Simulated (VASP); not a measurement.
## Co2Pd: single point with r2SCAN

Co2Pd:

```xyz
3
Lattice="2.5841 0.0000 0.0000 -1.2920 2.2379 0.0000 0.0000 0.0000 6.1903" Properties=species:S:1:pos:R:3 pbc="T T T"
Pd    0.0000    0.0000    0.0000
Co    1.2920    0.7460    2.1652
Co    0.0000    1.4919    4.0251
```

- Program: VASP 6.6.1
- Task: single point
- Functional: r2SCAN
- Potentials or basis: VASP PAW PBE potentials, release 64 (Pd, Co)
- Cutoff: 520 eV
- k mesh: 12 × 12 × 4
- Occupations: fermi-dirac, width 0.05 eV
- Spin: collinear spin, ferromagnetic start
- Starting moments: [0.0, 2.0, 2.0] μB
- Dipole correction: no
- Further INCAR settings: ALGO = Normal; EDIFF = 1e-07; NBANDS = 25

- Pressure: 7.5 GPa
- Largest force: 0.027 eV/Å
- Band gap on the k mesh: zero (filled and empty bands overlap)
- Net moment: 3.98 μB per cell
- Site moments: Pd +0.23; Co +1.93 μB
- Valence electrons inside the program's atomic spheres: Pd 9.82; Co 8.21

Forces on the atoms (eV/Å):
```
Pd   0.000  0.000  0.000
Co   0.000  0.000 -0.027
Co   0.000  0.000  0.027
```

Stress tensor (GPa, compression positive):
```
7.64 0.00 0.00
0.00 7.64 0.00
0.00 0.00 7.20
```

Levels at points of the mesh, in eV from the Fermi level:
Spin up:
```
           k point  band 13  band 14  band 15  band 16  band 17  band 18  band 19  band 20
(0.00, 0.00, 0.00)    -2.53    -2.52    -1.94    -1.94    -1.41    -1.41    11.28    11.97
(0.50, 0.00, 0.00)    -1.20    -1.17    -0.10     1.50     1.91     2.78     6.81     8.19
(0.00, 0.00, 0.50)    -2.67    -2.23    -2.23    -1.13    -1.13     0.21     6.78    17.40
(0.50, 0.00, 0.50)    -1.65    -1.41    -0.24    -0.10     2.42     2.87     6.56    10.35
```
Spin down:
```csv
k point,band 10,band 11,band 12,band 13,band 14,band 15
"(0.00, 0.00, 0.00)",-0.91,-0.91,-0.66,-0.54,-0.54,0.53
"(0.50, 0.00, 0.00)",-0.84,0.21,1.12,1.15,1.22,1.28
"(0.00, 0.00, 0.50)",-1.08,-0.97,-0.68,-0.68,0.01,0.46
"(0.50, 0.00, 0.50)",-0.43,-0.07,0.24,0.81,0.97,1.15
```

Wall time 14 min on 1 thread of Intel(R) Xeon(R) Platinum 8259CL CPU @ 2.50GHz (Skylake/Cascade Lake), with other jobs on the host, peak memory 0.24 GiB.

Caveat: the PAW data sets were made with another functional, which shifts forces and pressure a little.
